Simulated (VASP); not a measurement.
# KScO3 (Pm-3m) in VASP: further runs

One crystal, KScO3, is run at these levels: r2SCAN+D4, PBE, rSCAN+D4; tasks: core levels, Wannier functions by SCDM, band structure.

All numbers are computed with VASP 6.6.1; they aren't measurements. Logs are shortened: lines on timing, memory, paths and dates and some standing lists are left out, and cuts for length are marked.

### 1 The crystal as given

The structure is cubic, space group Pm-3m (No. 221). The conventional cell has a = 4.211 Å, b = 4.211 Å, c = 4.211 Å, α = 90.00°, β = 90.00°, γ = 90.00°. Sc (site symmetry m-3m) is surrounded by 6 O at 2.11 Å. Around K (site symmetry m-3m) lie 12 O at 2.98 Å. Around O (site symmetry 4/mmm) lie 2 Sc at 2.11 Å.

The cell comes from a database or a generator and needn't be the stable form of this composition.

### 2 Core levels, r2SCAN+D4 (cell strained at random at fixed volume)

The input, INCAR:

```
PREC = Accurate
ENCUT = 400
EDIFF = 1E-7
ISMEAR = -1
SIGMA = 0.02
LREAL = F
LASPH = T
NELM = 60
ALGO = Normal
ISIF = 2
LWAVE = F
LCHARG = F
METAGGA = R2SCAN
LMIXTAU = T
IVDW = 13
VDW_S6 = 1.0
VDW_S8 = 0.6018749
VDW_A1 = 0.51559235
VDW_A2 = 5.77342911
ICORELEVEL = 1
```

The input, KPOINTS:

```
regular mesh
0
Gamma
  6 6 6
```

The input, POSCAR:

```
KScO3
1.0
    4.2423970000     -0.0010790000      0.0381020000
   -0.0010790000      4.1238500000      0.0226150000
    0.0381020000      0.0226150000      4.2675920000
Sc K O
1 1 3
Direct
    0.5000000000      0.5000000000      0.5000000000
    0.0000000000      0.0000000000      0.0000000000
    0.0000000000      0.5000000000      0.5000000000
    0.5000000000      0.0000000000      0.5000000000
    0.5000000000      0.5000000000      0.0000000000
```

Potentials or basis: VASP PAW PBE potentials, release 64 (Sc_sv, K_sv, O_s).

Started as:

```console
> cat potpaw_PBE.64/Sc_sv/POTCAR potpaw_PBE.64/K_sv/POTCAR potpaw_PBE.64/O_s/POTCAR > POTCAR
> mpirun -np 1 vasp_std > vasp.out
```

OUTCAR:

```text
PREC = Accurate
   ENCUT = 400
   EDIFF = 1E-7
   ISMEAR = -1
   LREAL = F
   LASPH = T
   NELM = 60
   ISIF = 2
   METAGGA = R2SCAN
   IVDW = 13

 ion  position               nearest neighbor table
   1  0.500  0.500  0.500-   4 2.06   4 2.06   3 2.12   3 2.12   5 2.13   5 2.13   2 3.61   2 3.61

   2  0.000  0.000  0.000-   3 2.95   3 2.95   5 2.96   5 2.96   5 2.96   5 2.96   4 2.98   4 2.98
                             3 2.98   3 2.98   1 3.61   1 3.61
   3  0.000  0.500  0.500-   1 2.12   1 2.12   2 2.95   2 2.95   2 2.98   2 2.98
   4  0.500  0.000  0.500-   1 2.06   1 2.06   2 2.98   2 2.98
   5  0.500  0.500  0.000-   1 2.13   1 2.13   2 2.96   2 2.96   2 2.96   2 2.96

  LATTYP: Found a triclinic cell.
 ALAT       =     5.9636602446
 B/A-ratio  =     0.7114034102
 C/A-ratio  =     0.6915068903
 COS(alpha) =     0.0004667075
 COS(beta)  =     0.0080466774
 COS(gamma) =     0.6985888898

  Lattice vectors:

 A1 = (   4.2042950000,  -0.0236940000,  -4.2294900000)
 A2 = (   4.2423970000,  -0.0010790000,   0.0381020000)
 A3 = (   0.0010790000,  -4.1238500000,  -0.0226150000)

Analysis of symmetry for initial positions (statically):
=====================================================================
 Subroutine PRICEL returns:
 Original cell was already a primitive cell.

 Routine SETGRP: Setting up the symmetry group for a
 triclinic supercell.

 Subroutine GETGRP returns: Found  2 space group operations
 (whereof  2 operations were pure point group operations)
 out of a pool of  2 trial point group operations.

The static configuration has the point symmetry S_2 .

Analysis of symmetry for dynamics (positions and initial velocities):
=====================================================================
 Subroutine PRICEL returns:
 Original cell was already a primitive cell.

 Routine SETGRP: Setting up the symmetry group for a
 triclinic supercell.

 Subroutine GETGRP returns: Found  2 space group operations
 (whereof  2 operations were pure point group operations)
 out of a pool of  2 trial point group operations.

The dynamic configuration has the point symmetry S_2 .

 Subroutine INISYM returns: Found  2 space group operations
 (whereof  2 operations are pure point group operations),
 and found     1 'primitive' translations

----------------------------------------------------------------------------------------

                                     Primitive cell

  volume of cell :      74.6534

  direct lattice vectors                    reciprocal lattice vectors
     4.242397000 -0.001079000  0.038102000     0.235734724  0.000073224 -0.002105079
    -0.001079000  4.123850000  0.022615000     0.000073224  0.242498916 -0.001285714
     0.038102000  0.022615000  4.267592000    -0.002105079 -0.001285714  0.234349789

  length of vectors
     4.242568235  4.123912150  4.267822006     0.235744134  0.242502336  0.234362770

  position of ions in fractional coordinates (direct lattice)
     0.500000000  0.500000000  0.500000000
     0.000000000  0.000000000  0.000000000
     0.000000000  0.500000000  0.500000000
     0.500000000  0.000000000  0.500000000
     0.500000000  0.500000000  0.000000000

  ion indices of the primitive-cell ions
   primitive index   ion index
                 1           1
                 2           2
                 3           3
                 4           4
                 5           5

----------------------------------------------------------------------------------------

 KPOINTS: regular mesh

Automatic generation of k-mesh.
 Grid dimensions read from file:
 generate k-points for:    6    6    6

 Generating k-lattice:

  Cartesian coordinates                     Fractional coordinates (reciprocal lattice)
     0.039289121  0.000012204 -0.000350847     0.166666667  0.000000000  0.000000000
     0.000012204  0.040416486 -0.000214286     0.000000000  0.166666667  0.000000000
    -0.000350847 -0.000214286  0.039058298    -0.000000000  0.000000000  0.166666667

  Length of vectors
     0.039290689  0.040417056  0.039060462

  Shift w.r.t. Gamma in fractional coordinates (k-lattice)
     0.000000000  0.000000000  0.000000000

 Subroutine IBZKPT returns following result:
 ===========================================

 Found    112 irreducible k-points:

 Following reciprocal coordinates:
            Coordinates               Weight
  0.000000  0.000000  0.000000      1.000000
  0.166667 -0.000000  0.000000      2.000000
  0.333333  0.000000  0.000000      2.000000
  0.500000  0.000000  0.000000      1.000000
 -0.000000  0.166667  0.000000      2.000000
  0.166667  0.166667  0.000000      2.000000
[... 16 lines left out ...]
  0.333333  0.000000  0.166667      2.000000
  0.500000  0.000000  0.166667      2.000000
 [... further k-points ...]
   k-points           NKPTS =    112   k-points in BZ     NKDIM =    112   number of bands    NBANDS=     23
   number of dos      NEDOS =    301   number of ions     NIONS =      5
   total plane-waves  NPLWV =  21952
   dimension x,y,z NGX =    28 NGY =   28 NGZ =   28
   dimension x,y,z NGXF=    56 NGYF=   56 NGZF=   56
   ions per type =               1   1   3
   NGX,Y,Z   is equivalent  to a cutoff of  10.97, 11.29, 10.91 a.u.
   NGXF,Y,Z  is equivalent  to a cutoff of  21.94, 22.58, 21.81 a.u.
 SYSTEM =  unknown system
   PREC   = accura    normal or accurate (medium, high low for compatibility)
   ISTART =      0    job   : 0-new  1-cont  2-samecut
   ICHARG =      2    charge: 1-file 2-atom 10-const
   ISPIN  =      1    spin polarized calculation?
   LNONCOLLINEAR =      F non collinear calculations
   LSORBIT =      F    spin-orbit coupling
   LASPH  =      T    aspherical Exc in radial PAW
   ENCUT  =  400.0 eV  29.40 Ry    5.42 a.u.   6.92  6.73  6.96*2*pi/ulx,y,z
   NELM   =     60;   NELMIN=  2; NELMDL= -5     # of ELM steps
   EDIFF  = 0.1E-06   stopping-criterion for ELM
   LREAL  =      F    real-space projection
   EDIFFG = 0.1E-05   stopping-criterion for IOM
   NSW    =      0    number of steps for IOM
   IBRION =     -1    ionic relax: 0-MD 1-quasi-New 2-CG
   NFREE  =      0    steps in history (QN), initial steepest desc. (CG)
   ISIF   =      2    stress and relaxation
   ISYM   =      2    0-nonsym 1-usesym 2-fastsym
   POTIM  = 0.5000    time-step for ionic-motion
   TEBEG  =    0.0;   TEEND  =   0.0 temperature during run
   PSTRESS=    0.0 pullay stress
   NELECT =      38.0000    total number of electrons
   NUPDOWN=      -1.0000    fix difference up-down
   EMIN   =  10.00;   EMAX   =-10.00  energy-range for DOS
   EFERMI =   0.00;   METHOD = LEGACY
   ISMEAR =    -1;   SIGMA  =   0.02  broadening in eV -4-tet -1-fermi 0-gaus
   EFERMI_NEDOS =   21; number of points for ismear=-14 and -15
   IALGO  =     38    algorithm
   IMIX   =      4    mixing-type and parameters
     AMIX     =   0.40;   BMIX     =  1.00
     AMIX_MAG =   1.60;   BMIX_MAG =  1.00
  volume/ion in A,a.u.               =      14.93       100.76
  Fermi-wavevector in a.u.,A,eV,Ry     =   1.307132  2.470122 23.246840  1.708595
  Thomas-Fermi vector in A             =   2.437887
   LORBIT       =      0    0 simple, 1 ext, 2 COOP (PROOUT), +10 PAW based schemes
   METAGGA = R2SCAN    functional components
   LHFCALC =     F    Hartree Fock is set to
   AEXX    =    0.0000 exact exchange contribution
   IVDW    =    13    specifies the selected vdW correction
   LEPSILON=     F    determine dielectric tensor
   LRPA    =     F    only Hartree local field effects (RPA)
 non-spin polarized calculation
  energy-cutoff  :      400.00
  volume of cell :       74.65
 maximum number of plane-waves:      1373
   NGX = 13   NGY = 13   NGZ = 13

 number of electron      37.9999996 magnetization

 Free energy of the ion-electron system (eV)
  ---------------------------------------------------
  ext. energy  EPLUGINS =         0.00000000
  ---------------------------------------------------
  free energy    TOTEN  =       -45.23883240 eV

  energy without entropy =      -45.22990000  energy(sigma->0) =      -45.23436620

 the core state eigenenergies are
   1-  1s  -4431.7371  2s   -479.6339  2p   -394.0127
   2-  1s  -3552.8742  2s   -357.2273  2p   -284.1957
   3-  1s   -517.3577
   4-  1s   -517.3041
   5-  1s   -517.3726

 E-fermi :  -0.4987     XC(G=0): -10.2478

 val. band max:       -0.5003373003   @ k =   0.1667  -0.1667   0.3333
 cond. band min:      -0.4973708345   @ k =   0.3333   0.1667   0.1667
 fundamental gap:      0.0029664658
 Fermi energy:        -0.4987455476

 k-point     1 :       0.0000    0.0000    0.0000
  band No.  band energies     occupation
      1     -48.7143      2.00000
      2     -28.5376      2.00000
      3     -26.4504      2.00000
      4     -26.4271      2.00000
      5     -26.4205      2.00000
      6     -17.4681      2.00000
[... 15 lines left out ...]
     22       5.2528      0.00000
     23       5.2866      0.00000

 k-point     2 :       0.1667   -0.0000    0.0000
  band No.  band energies     occupation
      1     -48.7139      2.00000
      2     -28.5360      2.00000
      3     -26.4564      2.00000
      4     -26.4497      2.00000
      5     -26.4214      2.00000
      6     -17.4258      2.00000
[... 15 lines left out ...]
     22       5.5042      0.00000
     23       5.5602      0.00000

 k-point     3 :       0.3333    0.0000    0.0000
  band No.  band energies     occupation
      1     -48.7130      2.00000
      2     -28.5329      2.00000
      3     -26.5165      2.00000
      4     -26.4484      2.00000
      5     -26.4203      2.00000
      6     -17.3791      2.00000
[... 15 lines left out ...]
     22       6.0935      0.00000
     23       6.1271      0.00000
[... 157 lines left out ...]
 k-point    10 :      -0.1667    0.1667    0.0000
  band No.  band energies     occupation
      1     -48.7132      2.00000
      2     -28.5336      2.00000
      3     -26.4938      2.00000
      4     -26.4556      2.00000
      5     -26.4205      2.00000
      6     -17.3268      2.00000
[... 15 lines left out ...]
     22       5.6240      0.00000
     23       5.8371      0.00000

 k-point    11 :      -0.0000    0.3333    0.0000
  band No.  band energies     occupation
      1     -48.7123      2.00000
      2     -28.5309      2.00000
      3     -26.5795      2.00000
      4     -26.4243      2.00000
      5     -26.4177      2.00000
      6     -17.2986      2.00000
[... 15 lines left out ...]
     22       6.2697      0.00000
     23       6.2872      0.00000

------------------------ aborting loop because EDIFF is reached ----------------------------------------

  DFT-D4 for vdW energy calculation

  Edisp (eV):   -0.28690

  FORCE on cell =-STRESS in cart. coord.  units (eV):
  Direction    XX          YY          ZZ          XY          YZ          ZX
  --------------------------------------------------------------------------------------
  -------------------------------------------------------------------------------------
  Total      -2.55803    -0.31008    -2.96630     0.00757    -0.05213    -0.10806
  in kB     -54.89930    -6.65471   -63.66129     0.16253    -1.11877    -2.31911
  external pressure =      -41.74 kB  Pullay stress =        0.00 kB

 VOLUME and BASIS-vectors are now :
 -----------------------------------------------------------------------------
  energy-cutoff  :      400.00
  volume of cell :       74.65
      direct lattice vectors                 reciprocal lattice vectors
     4.242397000 -0.001079000  0.038102000     0.235734724  0.000073224 -0.002105079
    -0.001079000  4.123850000  0.022615000     0.000073224  0.242498916 -0.001285714
     0.038102000  0.022615000  4.267592000    -0.002105079 -0.001285714  0.234349789

 POSITION                                       TOTAL-FORCE (eV/Angst)
 -----------------------------------------------------------------------------------
      2.13971      2.07269      2.16415         0.000000      0.000000     -0.000000
      0.00000      0.00000      0.00000        -0.000000     -0.000000      0.000000
      0.01851      2.07323      2.14510        -0.000000     -0.000000      0.000000
      2.14025      0.01077      2.15285         0.000000     -0.000000      0.000000
      2.12066      2.06139      0.03036        -0.000000      0.000000      0.000000
 -----------------------------------------------------------------------------------
    total drift:                                0.000000      0.000000      0.000000

  FREE ENERGIE OF THE ION-ELECTRON SYSTEM (eV)
  ---------------------------------------------------
  free  energy   TOTEN  =       -45.5257281463 eV

  energy  without entropy=      -45.5167957445  energy(sigma->0) =      -45.52126195
```

It took 6.2 min on 1 thread of Intel Xeon Platinum 8488C (Sapphire Rapids), shared host; peak memory 0.26 GiB.

What came out:

| Item | Value |
| --- | --- |
| Free energy | -45.5257 eV |
| Pressure | -4.2 GPa |
| Band gap on the k mesh | none (metal or under the smearing width) |
| Dispersion energy per atom | -0.057 eV |

Levels at points of the mesh, in eV from the Fermi level:
```csv
k point,band 15,band 16,band 17,band 18,band 19,band 20,band 21,band 22,band 23
"(0.00, 0.00, 0.00)",-0.31,-0.25,-0.22,0.16,0.20,0.22,5.71,5.75,5.79
"(0.50, 0.00, 0.00)",-1.14,-0.86,-0.82,-0.56,-0.01,0.05,5.88,6.89,6.92
"(0.00, 0.50, 0.00)",-1.10,-1.01,-1.00,-0.58,-0.06,0.03,5.86,7.12,7.13
"(0.50, 0.50, 0.00)",-1.15,-1.03,-0.71,-0.60,-0.58,0.51,6.91,7.13,7.75
"(0.00, 0.00, 0.50)",-1.15,-0.82,-0.79,-0.56,0.02,0.03,5.89,6.85,6.87
"(0.50, 0.00, 0.50)",-0.98,-0.93,-0.68,-0.66,-0.63,0.44,6.87,6.94,7.55
"(0.00, 0.50, 0.50)",-1.14,-1.00,-0.69,-0.61,-0.59,0.49,6.87,7.13,7.72
"(0.50, 0.50, 0.50)",-2.11,-2.06,-1.91,0.47,0.51,0.53,7.60,7.76,7.80
```

Core levels (eV, on the scale of the bands):
```csv
atom,levels
1 Sc,"1s -4431.7, 2s -479.6, 2p -394.0"
2 K,"1s -3552.9, 2s -357.2, 2p -284.2"
3 O,1s -517.4
4 O,1s -517.3
5 O,1s -517.4
```

Caveat: the PAW data sets were made with another functional, which shifts forces and pressure a little; pairwise dispersion overbinds metals, which lowers pressure and volume.

[end of part 1 of 3]
